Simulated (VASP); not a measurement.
# ZnPt3 (Pm-3m) in VASP: single point with r2SCAN

Aim: the single point of ZnPt3 with r2SCAN.

Program: VASP 6.6.1. These are calculated values, not measurements. Logs are shortened: lines on timing, memory, paths and dates and some standing lists are left out, and cuts for length are marked.

**1. The cell of the first run**

The structure is cubic, space group Pm-3m (No. 221). The conventional cell has a = 3.893 Å, b = 3.893 Å, c = 3.893 Å, α = 90.00°, β = 90.00°, γ = 90.00°. Zn (site symmetry m-3m) has 12 Pt at 2.75 Å within 3.6 Å. Within 3.6 Å of Pt (site symmetry 4/mmm) lie 4 Zn at 2.75 Å and 8 Pt at 2.75 Å.

**2. Single point, r2SCAN**

POSCAR

```
ZnPt3
1.0
    3.8930000000      0.0000000000      0.0000000000
    0.0000000000      3.8930000000      0.0000000000
    0.0000000000      0.0000000000      3.8930000000
Zn Pt
1 3
Direct
    0.0000000000      0.0000000000      0.0000000000
    0.0000000000      0.5000000000      0.5000000000
    0.5000000000      0.0000000000      0.5000000000
    0.5000000000      0.5000000000      0.0000000000
```

INCAR.step1

```
SYSTEM = ZnPt3
  ALGO = Normal
  EDIFF = 1E-4
  ENCUT = 520
  GGA = PE
  ISMEAR = 1
  LASPH = .True.
  LCHARG = .False.
  LREAL = .False.
  LWAVE = .True.
  NBANDS = 29
  NELM = 80
  PREC = Accurate
  SIGMA = 0.05
```

INCAR.step2

```
SYSTEM = ZnPt3
  ALGO = Normal
  EDIFF = 1E-6
  ENCUT = 520
  ISIF = 2
  ISMEAR = 1
  ISTART = 1
  LASPH = .True.
  LCHARG = .True.
  LELF = .True.
  LMIXTAU = .True.
  LREAL = .False.
  LVHAR = .True.
  LWAVE = .False.
  METAGGA = R2SCAN
  NBANDS = 29
  NELM = 80
  PREC = Accurate
  SIGMA = 0.05
```

KPOINTS

```
k-points
0
Gamma
  7 7 7
  0 0 0
```

Potentials or basis: VASP PAW PBE potentials, release 64 (Zn, Pt).

Started as:

```bash
$ cat potpaw_PBE.64/Zn/POTCAR potpaw_PBE.64/Pt/POTCAR > POTCAR
$ cp INCAR.step1 INCAR
$ mpirun -np 1 vasp_std > vasp.out
$ cp INCAR.step2 INCAR
$ mpirun -np 1 vasp_std > vasp.out
```

OUTCAR:

```text
SYSTEM = ZnPt3
   EDIFF = 1E-6
   ENCUT = 520
   ISIF = 2
   ISMEAR = 1
   ISTART = 1
   LASPH = .True.
   LREAL = .False.
   METAGGA = R2SCAN
   NELM = 80
   PREC = Accurate

 ion  position               nearest neighbor table
   1  0.000  0.000  0.000-   2 2.75   3 2.75   4 2.75   2 2.75   3 2.75   2 2.75   4 2.75   2 2.75
                             3 2.75   4 2.75   3 2.75   4 2.75
   2  0.000  0.500  0.500-   1 2.75   3 2.75   4 2.75   1 2.75   4 2.75   1 2.75   3 2.75   1 2.75
                             3 2.75   4 2.75   4 2.75   3 2.75
   3  0.500  0.000  0.500-   1 2.75   2 2.75   4 2.75   1 2.75   4 2.75   2 2.75   4 2.75   4 2.75
                             1 2.75   2 2.75   1 2.75   2 2.75
   4  0.500  0.500  0.000-   1 2.75   2 2.75   3 2.75   2 2.75   3 2.75   1 2.75   3 2.75   3 2.75
                             1 2.75   2 2.75   2 2.75   1 2.75

  LATTYP: Found a simple cubic cell.
 ALAT       =     3.8930000000

  Lattice vectors:

 A1 = (   3.8930000000,   0.0000000000,   0.0000000000)
 A2 = (   0.0000000000,   3.8930000000,   0.0000000000)
 A3 = (   0.0000000000,   0.0000000000,   3.8930000000)

Analysis of symmetry for initial positions (statically):
=====================================================================
 Subroutine PRICEL returns:
 Original cell was already a primitive cell.

 Routine SETGRP: Setting up the symmetry group for a
 simple cubic supercell.

 Subroutine GETGRP returns: Found 48 space group operations
 (whereof 48 operations were pure point group operations)
 out of a pool of 48 trial point group operations.

The static configuration has the point symmetry O_h .

Analysis of symmetry for dynamics (positions and initial velocities):
=====================================================================
 Subroutine PRICEL returns:
 Original cell was already a primitive cell.

 Routine SETGRP: Setting up the symmetry group for a
 simple cubic supercell.

 Subroutine GETGRP returns: Found 48 space group operations
 (whereof 48 operations were pure point group operations)
 out of a pool of 48 trial point group operations.

The dynamic configuration has the point symmetry O_h .

 Subroutine INISYM returns: Found 48 space group operations
 (whereof 48 operations are pure point group operations),
 and found     1 'primitive' translations

----------------------------------------------------------------------------------------

                                     Primitive cell

  volume of cell :      59.0002

  direct lattice vectors                    reciprocal lattice vectors
     3.893000000  0.000000000  0.000000000     0.256871307  0.000000000  0.000000000
     0.000000000  3.893000000  0.000000000     0.000000000  0.256871307  0.000000000
     0.000000000  0.000000000  3.893000000     0.000000000  0.000000000  0.256871307

  length of vectors
     3.893000000  3.893000000  3.893000000     0.256871307  0.256871307  0.256871307

  position of ions in fractional coordinates (direct lattice)
     0.000000000  0.000000000  0.000000000
     0.000000000  0.500000000  0.500000000
     0.500000000  0.000000000  0.500000000
     0.500000000  0.500000000  0.000000000

  ion indices of the primitive-cell ions
   primitive index   ion index
                 1           1
                 2           2
                 3           3
                 4           4

----------------------------------------------------------------------------------------

 KPOINTS: k-points

Automatic generation of k-mesh.
 Grid dimensions read from file:
 generate k-points for:    7    7    7

 Generating k-lattice:

  Cartesian coordinates                     Fractional coordinates (reciprocal lattice)
     0.036695901  0.000000000  0.000000000     0.142857143  0.000000000  0.000000000
     0.000000000  0.036695901  0.000000000     0.000000000  0.142857143  0.000000000
     0.000000000  0.000000000  0.036695901     0.000000000  0.000000000  0.142857143

  Length of vectors
     0.036695901  0.036695901  0.036695901

  Shift w.r.t. Gamma in fractional coordinates (k-lattice)
     0.000000000  0.000000000  0.000000000

 Subroutine IBZKPT returns following result:
 ===========================================

 Found     20 irreducible k-points:

 Following reciprocal coordinates:
            Coordinates               Weight
  0.000000  0.000000  0.000000      1.000000
  0.142857  0.000000  0.000000      6.000000
  0.285714  0.000000  0.000000      6.000000
  0.428571  0.000000  0.000000      6.000000
  0.142857  0.142857  0.000000     12.000000
  0.285714  0.142857  0.000000     24.000000
[... 12 lines left out ...]
  0.428571  0.428571  0.285714     24.000000
  0.428571  0.428571  0.428571      8.000000
   k-points           NKPTS =     20   k-points in BZ     NKDIM =     20   number of bands    NBANDS=     29
   number of dos      NEDOS =    301   number of ions     NIONS =      4
   total plane-waves  NPLWV =  27000
   dimension x,y,z NGX =    30 NGY =   30 NGZ =   30
   dimension x,y,z NGXF=    60 NGYF=   60 NGZF=   60
   ions per type =               1   3
   NGX,Y,Z   is equivalent  to a cutoff of  12.81, 12.81, 12.81 a.u.
   NGXF,Y,Z  is equivalent  to a cutoff of  25.62, 25.62, 25.62 a.u.
 SYSTEM =  ZnPt3
   PREC   = accura    normal or accurate (medium, high low for compatibility)
   ISTART =      1    job   : 0-new  1-cont  2-samecut
   ICHARG =      0    charge: 1-file 2-atom 10-const
   ISPIN  =      1    spin polarized calculation?
   LNONCOLLINEAR =      F non collinear calculations
   LSORBIT =      F    spin-orbit coupling
   LASPH  =      T    aspherical Exc in radial PAW
   ENCUT  =  520.0 eV  38.22 Ry    6.18 a.u.   7.24  7.24  7.24*2*pi/ulx,y,z
   NELM   =     80;   NELMIN=  2; NELMDL=  0     # of ELM steps
   EDIFF  = 0.1E-05   stopping-criterion for ELM
   LREAL  =      F    real-space projection
   EDIFFG = 0.1E-04   stopping-criterion for IOM
   NSW    =      0    number of steps for IOM
   IBRION =     -1    ionic relax: 0-MD 1-quasi-New 2-CG
   NFREE  =      0    steps in history (QN), initial steepest desc. (CG)
   ISIF   =      2    stress and relaxation
   ISYM   =      2    0-nonsym 1-usesym 2-fastsym
   POTIM  = 0.5000    time-step for ionic-motion
   TEBEG  =    0.0;   TEEND  =   0.0 temperature during run
   PSTRESS=    0.0 pullay stress
   NELECT =      42.0000    total number of electrons
   NUPDOWN=      -1.0000    fix difference up-down
   EMIN   =  10.00;   EMAX   =-10.00  energy-range for DOS
   EFERMI =   0.00;   METHOD = LEGACY
   ISMEAR =     1;   SIGMA  =   0.05  broadening in eV -4-tet -1-fermi 0-gaus
   EFERMI_NEDOS =   21; number of points for ismear=-14 and -15
   IALGO  =     38    algorithm
   IMIX   =      4    mixing-type and parameters
     AMIX     =   0.40;   BMIX     =  1.00
     AMIX_MAG =   1.60;   BMIX_MAG =  1.00
  volume/ion in A,a.u.               =      14.75        99.54
  Fermi-wavevector in a.u.,A,eV,Ry     =   1.461751  2.762310 29.071803  2.136717
  Thomas-Fermi vector in A             =   2.578046
   LORBIT       =      0    0 simple, 1 ext, 2 COOP (PROOUT), +10 PAW based schemes
   METAGGA = R2SCAN    functional components
   LHFCALC =     F    Hartree Fock is set to
   AEXX    =    0.0000 exact exchange contribution
   IVDW    =     0    specifies the selected vdW correction
   LEPSILON=     F    determine dielectric tensor
   LRPA    =     F    only Hartree local field effects (RPA)
 non-spin polarized calculation
 Methfessel and Paxton  Order N= 1 SIGMA  =   0.05
  energy-cutoff  :      520.00
  volume of cell :       59.00
 maximum number of plane-waves:      1600
 NGX is ok and might be reduce to    30
   NGX = 15   NGY = 15   NGZ = 15

 number of electron      41.9999962 magnetization

 Free energy of the ion-electron system (eV)
  ---------------------------------------------------
  ext. energy  EPLUGINS =         0.00000000
  ---------------------------------------------------
  free energy    TOTEN  =      -164.82768129 eV

  energy without entropy =     -164.82654678  energy(sigma->0) =     -164.82730312

 E-fermi :   8.9855     XC(G=0): -14.2821

 val. band max:        8.9828456409   @ k =   0.4286   0.4286   0.2857
 cond. band min:       9.0132565613   @ k =   0.4286   0.4286   0.0000
 fundamental gap:      0.0304109204
 Fermi energy:         8.9854724922

 k-point     1 :       0.0000    0.0000    0.0000
  band No.  band energies     occupation
      1      -1.4368      2.00000
      2       1.3023      2.00000
      3       1.3023      2.00000
      4       1.5242      2.00000
      5       1.5242      2.00000
      6       1.5242      2.00000
[... 21 lines left out ...]
     28      19.6135      0.00000
     29      19.6135      0.00000

 k-point     2 :       0.1429    0.0000    0.0000
  band No.  band energies     occupation
      1      -1.1656      2.00000
      2       1.3702      2.00000
      3       1.3918      2.00000
      4       1.5694      2.00000
      5       1.5970      2.00000
      6       1.5970      2.00000
[... 21 lines left out ...]
     28      19.7299      0.00000
     29      19.7299      0.00000

 k-point     3 :       0.2857    0.0000    0.0000
  band No.  band energies     occupation
      1      -0.3888      2.00000
      2       1.5162      2.00000
      3       1.5879      2.00000
      4       1.6771      2.00000
      5       1.7774      2.00000
      6       1.7774      2.00000
[... 21 lines left out ...]
     28      19.0187      0.00000
     29      19.8907      0.00000

 k-point     4 :       0.4286    0.0000    0.0000
  band No.  band energies     occupation
      1       0.7261      2.00000
      2       1.5169      2.00000
      3       1.7376      2.00000
      4       1.7709      2.00000
      5       1.9444      2.00000
      6       1.9444      2.00000
[... 469 lines left out ...]
     28      18.9165      0.00000
     29      22.6714      0.00000

 k-point    19 :       0.4286    0.4286    0.2857
  band No.  band energies     occupation
      1       1.3241      2.00000
      2       1.4542      2.00000
      3       1.4670      2.00000
      4       1.9040      2.00000
      5       2.0223      2.00000
      6       2.0938      2.00000
[... 21 lines left out ...]
     28      17.1429      0.00000
     29      23.4524      0.00000

 k-point    20 :       0.4286    0.4286    0.4286
  band No.  band energies     occupation
      1       1.2173      2.00000
      2       1.2842      2.00000
      3       1.2842      2.00000
      4       1.5650      2.00000
      5       2.0655      2.00000
      6       2.0655      2.00000
[... 21 lines left out ...]
     28      15.4565      0.00000
     29      25.1465      0.00000

------------------------ aborting loop because EDIFF is reached ----------------------------------------

  FORCE on cell =-STRESS in cart. coord.  units (eV):
  Direction    XX          YY          ZZ          XY          YZ          ZX
  --------------------------------------------------------------------------------------
  -------------------------------------------------------------------------------------
  Total        0.4502747      0.4502747      0.4502747     -0.0000000      0.0000000     -0.0000000
  in kB       12.2274226     12.2274226     12.2274226     -0.0000000      0.0000000     -0.0000000
  external PRESSURE =      12.2274226 kB  Pullay stress =       0.0000000 kB

 VOLUME and BASIS-vectors are now :
 -----------------------------------------------------------------------------
  energy-cutoff  :      520.00
  volume of cell :       59.00
      direct lattice vectors                 reciprocal lattice vectors
     3.893000000  0.000000000  0.000000000     0.256871307  0.000000000  0.000000000
     0.000000000  3.893000000  0.000000000     0.000000000  0.256871307  0.000000000
     0.000000000  0.000000000  3.893000000     0.000000000  0.000000000  0.256871307

 POSITION                                       TOTAL-FORCE (eV/Angst)
 -----------------------------------------------------------------------------------
      0.00000      0.00000      0.00000         0.000000      0.000000      0.000000
      0.00000      1.94650      1.94650         0.000000      0.000000      0.000000
      1.94650      0.00000      1.94650         0.000000      0.000000      0.000000
      1.94650      1.94650      0.00000         0.000000      0.000000      0.000000
 -----------------------------------------------------------------------------------
    total drift:                                0.000000      0.000000     -0.000000

  FREE ENERGIE OF THE ION-ELECTRON SYSTEM (eV)
  ---------------------------------------------------
  free  energy   TOTEN  =      -164.8276812904 eV

  energy  without entropy=     -164.8265467773  energy(sigma->0) =     -164.82730312
```

Run time: 3.5 min. Hardware: 1 thread of Intel Xeon 8259CL, shared host; peak memory 0.19 GiB.

Results:

| Quantity | Value |
| --- | --- |
| Free energy | -164.8277 eV |
| Pressure | 1.2 GPa |
| Band gap on the k mesh | zero (bands 21 and 22 overlap by 1.18 eV) |

Caveat: the PAW data sets were made with another functional, which shifts forces and pressure a little; spin-orbit coupling is left out, which moves the levels of the heavy elements.
